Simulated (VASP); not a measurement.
System: MgTe, space group P6_3mc.

```cif
data_structure
_symmetry_space_group_name_H-M 'P 1'
_symmetry_Int_Tables_number 1
_cell_length_a 4.5200
_cell_length_b 4.5200
_cell_length_c 7.3300
_cell_angle_alpha 90.000
_cell_angle_beta 90.000
_cell_angle_gamma 120.000
_cell_volume 129.69
loop_
_atom_site_label
_atom_site_type_symbol
_atom_site_fract_x
_atom_site_fract_y
_atom_site_fract_z
_atom_site_occupancy
Te1 Te 0.66667 0.33333 0.88500 1
Te2 Te 0.33333 0.66667 0.38500 1
Mg3 Mg 0.66667 0.33333 0.50000 1
Mg4 Mg 0.33333 0.66667 0.00000 1
```

Method: PBE, spin-orbit coupling; plane waves and PAW (Te, Mg) (VASP 6.6.1). Run with PAW datasets (Te, Mg), PAW release PBE 64, 6×6×4 k-mesh, ENCUT 400 eV, ISMEAR 0, SIGMA 0.05 eV. Independent particles: no excitons, no quasiparticle shift.

Absorption under the direct gap is the tail of the CSHIFT broadening, and fine structure depends on the mesh.

Question: Predict the imaginary dielectric function against photon energy.

Light drives vertical transitions, so the absorption sets in only above the least direct gap, 2.33 eV, apart from the broadening. The imaginary dielectric function (xx) has its highest peak at 4.43 eV. It passes 3 % of its top at 2.30 eV.

The imaginary dielectric function has structure finer than the step of the table below, so its rows give means over 0.5 eV, whole bins alone (the curve runs from 0 to 25.0 eV). Peaks (eV: height): xx 4.43: 21.3; zz 4.38: 20.1.

Imaginary dielectric function against photon energy; means over each step:

```csv
photon energy (eV),xx,zz
0.5,0.0232,0.0241
1.0,0.0511,0.0536
1.5,0.0939,0.102
2.0,0.231,0.356
2.5,0.718,0.800
3.0,1.10,0.824
3.5,3.91,3.98
4.0,7.61,8.16
4.5,15.9,15.5
5.0,8.39,9.93
5.5,8.48,9.82
6.0,9.27,7.28
6.5,8.17,6.60
7.0,5.46,5.21
7.5,3.11,3.56
8.0,2.51,2.64
8.5,1.81,1.84
9.0,1.76,1.49
9.5,1.09,1.19
10.0,0.911,0.922
10.5,0.781,0.771
11.0,0.655,0.759
11.5,0.460,0.485
12.0,0.478,0.415
12.5,0.436,0.505
13.0,0.455,0.396
13.5,0.329,0.320
14.0,0.325,0.350
14.5,0.443,0.348
15.0,0.335,0.280
15.5,0.264,0.318
16.0,0.212,0.219
16.5,0.201,0.217
17.0,0.184,0.194
17.5,0.162,0.174
18.0,0.152,0.155
18.5,0.135,0.130
19.0,0.114,0.125
19.5,0.104,0.0961
20.0,0.0881,0.0829
20.5,0.0817,0.0662
21.0,0.0659,0.0669
21.5,0.0576,0.0606
22.0,0.0443,0.0528
22.5,0.0427,0.0503
23.0,0.0373,0.0348
23.5,0.0302,0.0284
24.0,0.0234,0.0279
24.5,0.0203,0.0230
```

Measured cost: 2.4 min on 4 MPI ranks of Intel Xeon 6975P-C (Granite Rapids), shared host (VASP, SCF and optical response, PBE, spin-orbit, MgTe, 4 atoms, k-mesh 6×6×4, cutoff 400 eV).

[Lines on the potential files, build, host, timing and source positions are cut from VASP's logs without a mark.]

[Logs are printed without paths, hosts, clocks, repeated set-up lines and the standing remarks that a program may print on its own settings, such as how far it seeks lower states.]

[Hosts, paths, dates, database ids (printed as entryN), source tags and the programs' standing remarks are cut or masked in the printed files.]
